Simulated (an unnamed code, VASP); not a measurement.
# Cross-check of TiSb2 between VASP and the unnamed code

Wanted: the spread between two codes on one cell, functional and k mesh.

Calculated with the unnamed code; plane waves, with VASP 6.6.1 beside it; single point at PBEsol and zone-centre phonons at LDA.

### 1. The structure

It takes space group I4/mcm (No. 140, tetragonal). The conventional cell has a = 6.653 Å, b = 6.653 Å, c = 5.807 Å, α = 90.00°, β = 90.00°, γ = 90.00°. Sb has 1 Sb at 2.85 Å and 4 Ti at 2.92 Å nearest. Nearest to Ti lie 2 Ti at 2.90 Å and 8 Sb at 2.92 Å. Farther neighbours are not listed.

### 2. The unnamed code: single point, PBEsol

The unnamed code runs on its default PAW (the set named soft_2) files.

A single point gives forces, pressure and levels at one fixed geometry, so differences don't come from the geometry; what else differs is listed under the comparison.

The input, input.yaml:

```yaml
crystal:
  lattice:
    - [-3.3264, 3.3264, 2.90355]
    - [3.3264, -3.3264, 2.90355]
    - [3.3264, 3.3264, -2.90355]
  atoms:
    - { symbol: Sb, position: [0.84841, 0.65159, 0.5] }
    - { symbol: Sb, position: [0.34841, 0.84841, 0.19682] }
    - { symbol: Sb, position: [0.15159, 0.34841, 0.5] }
    - { symbol: Sb, position: [0.65159, 0.15159, 0.80318] }
    - { symbol: Ti, position: [0.75, 0.75, 0.0] }
    - { symbol: Ti, position: [0.25, 0.25, 0.0] }
hamiltonian:
  xc: pbesol
  pseudopotentials: { kind: paw }
kpoints:
  mp_grid: { grid: [6, 6, 6] }
scf:
  occupations: { method: gaussian, width: 0.05 }
  n_extra_bands: 5
output:
  forces: true
  stress: true
  eigenvalues: true
```

Launch:

```console
> dft run input.yaml --threads 4 --pin off --max-ram 9216MiB --backend cpu --events-out ev --progress --plain --runs-dir out
```

Numbers of over 12 decimals in the logs are rounded to 6 here.

The program printed:

```text
scf.n_extra_bands = 5 over 42 filled bands (N_el = 84.0): the run solves 47 bands
Engine: dft, aarch64-unknown-linux-gnu
Pseudopotentials: kind: paw
Pseudopotential: Sb, paw, valence charge 15, recommended cutoff 420 eV (normal), Sb.paw
Pseudopotential: Ti, paw, valence charge 12, recommended cutoff 420 eV (normal), Ti.paw
Functional definition: PBEsol
  exchange = pbesol_x
  correlation = pbesol_c
Crystal: 6 atoms, lattice volume = 128.510 Å³
Basis set: ecut = 420 eV, 2513 PW (Γ), exchange–correlation on 80×80×80 points (8 copies of the dense FFT grid, shifted against one another)
Bands: 47, of which v1, the nominal top of the filled ones, is band 42 counted from 1 (41 counted from 0)
Symmetry: 16 space group operations
Space group: I4/mcm (ITA 140), of the structure as read, at distance tolerance 5.0e-5 Å
k-points: 30 of 216
Non-local potential: Sb, projectors of the file, l = 0: 2, l = 1: 2, l = 2: 2, l = 3: 2
Non-local potential: Ti, projectors of the file, l = 0: 3, l = 1: 2, l = 2: 3, l = 3: 1
PAW form: soft (Blöchl's): semilocal exchange-correlation on the pseudo side does not see the compensation charge
PAW frozen core: Sb, regenerated for the run's functional, and the local potential with it (the file was generated under x = pbe(κ = 0.804, μ = 0.219515), c = pbe(β = 0.066725))
PAW frozen core: Ti, regenerated for the run's functional, and the local potential with it (the file was generated under x = pbe(κ = 0.804, μ = 0.219515), c = pbe(β = 0.066725))
PAW one-centre angular grid: Sb, 590 points (default); XC on 64 Gauss nodes
PAW one-centre angular grid: Ti, 590 points (default); XC on 64 Gauss nodes
Initial density: superposition of atomic densities (neutral atoms: chi_scale 0, normalization atom), corrected by the library's trained network
Initial wavefunctions: pseudopotential atomic-orbital guess
Functional: x = pbesol(κ = 0.804, μ = 0.123457), c = pbesol(β = 0.046)
SCF iter   1: F=—  HF=-30582.921345 eV  |F-HF|=—  |Δ(HF+E_count)|=         —  Δρ=5.05e-3  dr2=1.66e-2  ethr=1.77e-3  ⟨swp⟩=6.8  Hψ=6061  notcnv=0
preconditioner: auto → Kerker (q_TF=auto, 2.542 Å⁻¹)  [metal: Δε(μ)=0.017 eV  Ē_g=5.741 eV  σ=0.050 eV  W_gap=0.18  n_scr=34 (ndim 8)  ℏωp=17.3 eV  f_vac=0.000  D(μ)=3.08/eV (n_scr^D=16)]
SCF iter   2: F=—  HF=-30582.918162 eV  |F-HF|=—  |Δ(HF+E_count)|=   3.18e-3  Δρ=2.42e-3  dr2=3.46e-3  ethr=1.98e-5  ⟨swp⟩=3.0  Hψ=3076  notcnv=0  defer=24
SCF iter   3: F=—  HF=-30582.918016 eV  |F-HF|=—  |Δ(HF+E_count)|=   1.47e-4  Δρ=6.40e-4  dr2=3.42e-4  ethr=4.12e-6  ⟨swp⟩=2.9  Hψ=2658  notcnv=0  defer=24
SCF iter   4: F=—  HF=-30582.918007 eV  |F-HF|=—  |Δ(HF+E_count)|=   8.26e-6  Δρ=1.08e-4  dr2=2.38e-5  ethr=4.07e-7  ⟨swp⟩=2.0  Hψ=1682  notcnv=0  defer=24
SCF iter   5: F=—  HF=-30582.918004 eV  |F-HF|=—  |Δ(HF+E_count)|=   3.46e-6  Δρ=3.79e-5  dr2=2.06e-6  ethr=2.84e-8  ⟨swp⟩=2.0  Hψ=1808  notcnv=0  defer=24
SCF iter   6: F=—  HF=-30582.918004 eV  |F-HF|=—  |Δ(HF+E_count)|=   2.86e-7  Δρ=7.23e-6  dr2=1.29e-7  ethr=2.45e-9  ⟨swp⟩=2.0  Hψ=1743  notcnv=0  defer=24
SCF iter   7: F=-30582.918004 eV  HF=-30582.918004 eV  |F-HF|=2.50e-9  |Δ(HF+E_count)|=   2.50e-8  Δρ=1.79e-6  dr2=4.90e-9  ethr=1.19e-10  ⟨swp⟩=7.7  Hψ=5026  notcnv=0
SCF 1 converged in 7 iterations: F = -30582.918004 eV  dr2 = 4.90e-9
  greatest PAW one-centre occupation: 0.999 electrons in one spin orbital (limit 2), on the Ti atom at site 5 (counted from 0), in its partial waves of l = 0
SCF converged after 7 iterations
Free energy (F): -30582.918004 eV
Harris-Foulkes:  -30582.918004 eV  (|F-HF|=2.50e-9)
Internal energy: -30582.914014 eV  (E = F + TS)
E sigma→0 (E₀):  -30582.916009 eV
Entropy (-TS):   -0.003989 eV (-0.665 meV/atom)
Fermi energy:    13.554752 eV
--- Per-component energies (eV) ---
  E_band       = -769.884109
  E_kinetic    = 1382.310156
  E_local      = -7020.717664  (includes V_loc(G=0)·N_el)
  E_nonlocal   = 1481.213612
  E_hartree    = 3175.229632
  E_xc         = -747.705845
  E_vxc        = -635.540049  (∫ρ·V_xc dr)
  E_paw        = -20049.668422  (= ΣΔE_a)
  E_vpaw       = -2327.609490  (= ΣTr[D̂ρ^β])
  E_aug_tail   = 0.000223  (compensation charges beyond the density's cutoff)
  E_ewald      = -8805.181903
  E_core_change = 1.606197  (= ΣΔE_core)
  E_smearing   = -0.003989  (= −TS)
  E_closure    = -0.000000  (closes the sum)
  Σ components = -30582.918004   (vs F -30582.918004, Δ=0.00e0)
--- Forces (eV/Å), atoms counted from 1 ---
  atom   1  Sb     0.11263877    -0.11263877    -0.00000000
  atom   2  Sb    -0.11263877    -0.11263877    -0.00000000
  atom   3  Sb    -0.11263877     0.11263877     0.00000000
  atom   4  Sb     0.11263877     0.11263877     0.00000000
  atom   5  Ti     0.00000000    -0.00000000    -0.00000000
  atom   6  Ti    -0.00000000     0.00000000     0.00000000
  max |Σ_I F_I| component: 4.86e-17 eV/Å
--- Stress (GPa, compression-positive) ---
       -1.375503      -0.000000      -0.000000
       -0.000000      -1.375503       0.000000
       -0.000000       0.000000      -2.829968
  P = ⅓ Tr σ = -1.8603 GPa (-18.603 kbar)
--- Band table (eV; the first three rows and the last of 30) ---
  k-point 0: bands = [... 38 lower, 10.6248, 11.1119, 11.9806, 12.7378, 13.9765, 14.4058, 15.0495, 15.0495, ... 1 higher]
  k-point 1: bands = [... 38 lower, 11.2344, 11.3742, 11.8003, 12.5617, 14.2656, 14.7687, 14.8151, 15.1856, ... 1 higher]
  k-point 2: bands = [... 38 lower, 11.4244, 11.6856, 12.3885, 12.6660, 14.2935, 14.4409, 14.8419, 15.3558, ... 1 higher]
  k-point 29: bands = [... 38 lower, 12.8005, 13.0934, 13.1638, 14.1465, 14.1465, 14.2390, 14.3733, 15.5196, ... 1 higher]
```

Run time: 5.1 s. Hardware: 4 threads of Arm Neoverse N1, shared host; peak memory 0.54 GiB.

In the SCF lines HF is the Harris–Foulkes energy and dr2 the Hartree energy of the density residual, in eV; the loop may stop once dr2 is under the threshold and the program's other checks hold. Hψ counts applications of the Hamiltonian.

The run ends at a pressure of -1.86 GPa, with forces up to 0.16 eV/Å.

### 3. VASP: single point, PBEsol

The same cell, functional, mesh and smearing now go to VASP, with its own data sets and cutoff.

Lines of VASP's logs that name or quote its potential files are left out.

The input, INCAR:

```
SYSTEM = TiSb2
PREC = Accurate
ENCUT = 400
EDIFF = 1E-05
NELM = 100
ISMEAR = 0
SIGMA = 0.05
LREAL = .FALSE.
ALGO = Normal
GGA = PS
NBANDS = 28
LORBIT = 11
LWAVE = .FALSE.
LCHARG = .FALSE.
KPAR = 4
```

The input, POSCAR:

```
TiSb2
1.0
   -3.3264000000      3.3264000000      2.9035500000
    3.3264000000     -3.3264000000      2.9035500000
    3.3264000000      3.3264000000     -2.9035500000
Sb Ti
4 2
Direct
    0.8484100000      0.6515900000      0.5000000000
    0.3484100000      0.8484100000      0.1968200000
    0.1515900000      0.3484100000      0.5000000000
    0.6515900000      0.1515900000      0.8031800000
    0.7500000000      0.7500000000      0.0000000000
    0.2500000000      0.2500000000      0.0000000000
```

The input, KPOINTS:

```
Automatic mesh
0
Gamma
6 6 6
0 0 0
```

Potentials, in the order of the species: Sb and Ti_sv (PBE family, release 64).

Launch:

```console
> mpirun -np 4 vasp_std
```

The program printed:

```text
[banner, memory and clock lines left out]
running    4 mpi-ranks, on    1 nodes
 distrk:  each k-point on    1 cores,    4 groups
 distr:  one band on    1 cores,    1 groups

 POSCAR found type information on POSCAR SbTi
 POSCAR found :  2 types and       6 ions
|                                                                             |
|               ----> ADVICE to this user running VASP <----                  |
|                                                                             |
|     You enforced a specific xc type in the INCAR file but a different       |
|     [... a line on the potential file left out ...]
|     I HOPE YOU KNOW WHAT YOU ARE DOING!                                     |
|                                                                             |

 LDA part: xc-table for (Slater+PW92), standard interpolation
 POSCAR, INCAR and KPOINTS ok, starting setup
 FFT: planning ... GRIDC
 FFT: planning ... GRID_SOFT
 FFT: planning ... GRID
 WAVECAR not read
 entering main loop
       N       E                     dE             d eps       ncg     rms          rms(c)
DAV:   1     0.383128057759E+03    0.38313E+03   -0.17039E+04  1736   0.126E+03
DAV:   2     0.929053573817E+01   -0.37384E+03   -0.36495E+03  1776   0.382E+02
DAV:   3    -0.360110019342E+02   -0.45302E+02   -0.44575E+02  2808   0.118E+02
DAV:   4    -0.401854274524E+02   -0.41744E+01   -0.41523E+01  2560   0.306E+01
DAV:   5    -0.404695784315E+02   -0.28415E+00   -0.28402E+00  2440   0.661E+00    0.145E+01
DAV:   6    -0.393460328338E+02    0.11235E+01   -0.42515E+01  2440   0.381E+01    0.899E+00
DAV:   7    -0.378362875691E+02    0.15097E+01   -0.15465E+01  2336   0.230E+01    0.498E+00
DAV:   8    -0.376940758346E+02    0.14221E+00   -0.13132E+00  2156   0.798E+00    0.929E-01
DAV:   9    -0.376897702522E+02    0.43056E-02   -0.72879E-02  2528   0.208E+00    0.526E-01
DAV:  10    -0.376896160832E+02    0.15417E-03   -0.10861E-02  2672   0.848E-01    0.126E-01
DAV:  11    -0.376894555475E+02    0.16054E-03   -0.22676E-03  2292   0.341E-01    0.598E-02
DAV:  12    -0.376894307251E+02    0.24822E-04   -0.27977E-04  2356   0.996E-02    0.978E-03
DAV:  13    -0.376894287451E+02    0.19800E-05   -0.19282E-05  1460   0.330E-02
   1 F= -.37689429E+02 E0= -.37687450E+02  d E =-.395685E-02
```

From OUTCAR (step 3):

```text
ion  position               nearest neighbor table
   1  0.848  0.652  0.500-   3 2.85   6 2.92   5 2.92   5 2.92   6 2.92   3 3.44   3 3.44   4 3.54
                             2 3.54   4 3.54   2 3.54   2 3.57   4 3.57   2 3.57   4 3.57
   2  0.348  0.848  0.197-   4 2.85   5 2.92   6 2.92   6 2.92   5 2.92   4 3.44   4 3.44   3 3.54
                             1 3.54   1 3.54   3 3.54   3 3.57   1 3.57   1 3.57   3 3.57
   3  0.152  0.348  0.500-   1 2.85   5 2.92   6 2.92   6 2.92   5 2.92   1 3.44   1 3.44   4 3.54
                             2 3.54   4 3.54   2 3.54   4 3.57   2 3.57   4 3.57   2 3.57
   4  0.652  0.152  0.803-   2 2.85   6 2.92   5 2.92   5 2.92   6 2.92   2 3.44   2 3.44   3 3.54
                             1 3.54   1 3.54   3 3.54   1 3.57   3 3.57   1 3.57   3 3.57
   5  0.750  0.750  0.000-   6 2.90   6 2.90   2 2.92   4 2.92   3 2.92   1 2.92   3 2.92   1 2.92
                             2 2.92   4 2.92
   6  0.250  0.250  0.000-   5 2.90   5 2.90   2 2.92   4 2.92   3 2.92   3 2.92   1 2.92   1 2.92
                             4 2.92   2 2.92

  LATTYP: Found a body centered tetragonal cell.
 ALAT       =     6.6528000000
 C/A-ratio  =     0.8728805916

 Subroutine GETGRP returns: Found 16 space group operations
 (whereof  8 operations were pure point group operations)

The static configuration has the point symmetry C_4h.
 The point group associated with its full space group is D_4h.

 Found     30 irreducible k-points:

   k-points           NKPTS =     30   k-points in BZ     NKDIM =     30   number of bands    NBANDS=     28

   dimension x,y,z NGX =    36 NGY =   36 NGZ =   36
   dimension x,y,z NGXF=    72 NGYF=   72 NGZF=   72

   ENCUT  =  400.0 eV  29.40 Ry    5.42 a.u.   9.02  9.02  9.02*2*pi/ulx,y,z

   NELECT =      44.0000    total number of electrons

 k-points in reciprocal lattice and weights: Automatic mesh
   0.00000000  0.00000000  0.00000000       0.005
   0.16666667  0.00000000 -0.00000000       0.037
   0.33333333  0.00000000 -0.00000000       0.037
   0.50000000  0.00000000 -0.00000000       0.019
   0.16666667  0.16666667 -0.00000000       0.037
   0.33333333  0.16666667 -0.00000000       0.074
   0.50000000  0.16666667 -0.00000000       0.074
  -0.33333333  0.16666667  0.00000000       0.074
  -0.16666667  0.16666667  0.00000000       0.019
[...]
-0.33333333 -0.33333333  0.33333333       0.009
   0.50000000  0.50000000  0.50000000       0.005

 average (electrostatic) potential at core
       1 -82.8413       2 -82.8413       3 -82.8413       4 -82.8413       5 -71.1363
       6 -71.1363

 E-fermi :   9.5880

 k-point     1 :       0.0000    0.0000    0.0000
  band No.  band energies     occupation
    ...
     18       6.6513      2.00000
     19       6.6513      2.00000
     20       7.1483      2.00000
     21       8.0151      2.00000
     22       8.7729      2.00000
     23      10.0166      0.00000
     24      10.4344      0.00000
     25      11.0862      0.00000
     26      11.0862      0.00000
     27      11.3739      0.00000
    ...

 k-point     2 :       0.1667    0.0000   -0.0000
  band No.  band energies     occupation
    ...
     18       6.8183      2.00000
     19       7.2047      2.00000
     20       7.5576      2.00000
     21       7.9612      2.00000
     22       8.7928      2.00000
     23      10.3706      0.00000
     24      10.4213      0.00000
     25      10.8867      0.00000
     26      10.9400      0.00000
     27      11.4619      0.00000
    ...

 k-point     3 :       0.3333    0.0000   -0.0000
  band No.  band energies     occupation
    ...
     18       7.5282      2.00000
     19       7.9489      2.00000
     20       8.1298      2.00000
     21       8.8229      2.00000
     22       8.9088      2.00000
     23      10.1318      0.00000
     24      10.4314      0.00000
     25      10.6077      0.00000
     26      10.6812      0.00000
     27      11.5207      0.00000
    ...

  Total       -1.0823295     -1.0823295     -2.3498505      0.0000000      0.0000000      0.0000000
  in kB      -13.4937249    -13.4937249    -29.2962862      0.0000000      0.0000000      0.0000000
  external PRESSURE =     -18.7612454 kB  Pullay stress =       0.0000000 kB

  energy-cutoff  :      400.00
  volume of cell :      128.51
      direct lattice vectors                 reciprocal lattice vectors
    -3.326400000  3.326400000  2.903550000     0.000000000  0.150312650  0.172202993
     3.326400000 -3.326400000  2.903550000     0.150312650  0.000000000  0.172202993
     3.326400000  3.326400000 -2.903550000     0.150312650  0.150312650  0.000000000

 POSITION                                       TOTAL-FORCE (eV/Angst)
 -----------------------------------------------------------------------------------
      1.00850      2.31790      2.90355         0.127650     -0.127650      0.000000
      2.31790     -1.00850      2.90355        -0.127650     -0.127650      0.000000
      2.31790      1.00850      0.00000        -0.127650      0.127650      0.000000
      1.00850      4.33490      0.00000         0.127650      0.127650     -0.000000
      0.00000      0.00000      4.35533        -0.000000      0.000000      0.000000
      0.00000      0.00000      1.45178        -0.000000      0.000000      0.000000
 -----------------------------------------------------------------------------------
    total drift:                                0.000000     -0.000000      0.000000

  FREE ENERGIE OF THE ION-ELECTRON SYSTEM (eV)
  ---------------------------------------------------
  free  energy   TOTEN  =       -37.6894287451 eV

  energy  without entropy=      -37.6854718944  energy(sigma->0) =      -37.68745032

 total charge
# of ion       s       p       d       tot
------------------------------------------
    1        1.155   1.254   0.047   2.456
    2        1.155   1.254   0.047   2.456
    3        1.155   1.254   0.047   2.456
    4        1.155   1.254   0.047   2.456
    5        2.156   6.100   1.999  10.255
    6        2.156   6.100   1.999  10.255
--------------------------------------------------
tot          8.932  17.215   4.186  30.333

[... 3 further parts left out ...]
```

The run ends at a pressure of -1.88 GPa, with forces up to 0.18 eV/Å.

### 4. Comparison

Known differences besides the potentials themselves: the data sets hold 84 valence electrons in the unnamed code (default PAW (the set named soft_2) files) and 44 in VASP; the cutoff is 420 eV in the unnamed code and 400 eV in VASP; the unnamed code makes its cores anew for this functional, VASP keeps those of its PBE data sets; VASP leaves aspherical gradient terms in its spheres out (LASPH is not set), the unnamed code keeps them. Total energies have different zeros and are not compared.

Both answers:

| quantity | unnamed code | VASP | difference |
| --- | --- | --- | --- |
| pressure (GPa) | -1.86 | -1.88 | +0.02 |

Forces (eV/Å; atoms numbered as in POSCAR):

| atom | unnamed code x, y, z | VASP x, y, z |
| --- | --- | --- |
| Sb1 | 0.113, -0.113, 0.000 | 0.128, -0.128, 0.000 |
| Sb2 | -0.113, -0.113, 0.000 | -0.128, -0.128, 0.000 |
| Sb3 | -0.113, 0.113, 0.000 | -0.128, 0.128, 0.000 |
| Sb4 | 0.113, 0.113, 0.000 | 0.128, 0.128, 0.000 |
| Ti5 | 0.000, 0.000, 0.000 | 0.000, 0.000, 0.000 |
| Ti6 | 0.000, 0.000, 0.000 | 0.000, 0.000, 0.000 |

The forces differ by 10 meV/Å r.m.s., which is 11.8 % of the r.m.s. force of 0.09 eV/Å (both taken over all components). The unnamed code's pressure holds a Pulay correction of 0.04 GPa; VASP's holds none.

(Continued in part 2 of 2.)

[Lines on the potential files, build, host, timing and source positions are cut from VASP's logs without a mark.]

[Logs are printed without paths, hosts, clocks, repeated set-up lines and the standing remarks that a program may print on its own settings, such as how far it seeks lower states.]

[Hosts, paths, dates, database ids (printed as entryN), source tags and the programs' standing remarks are cut or masked in the printed files.]
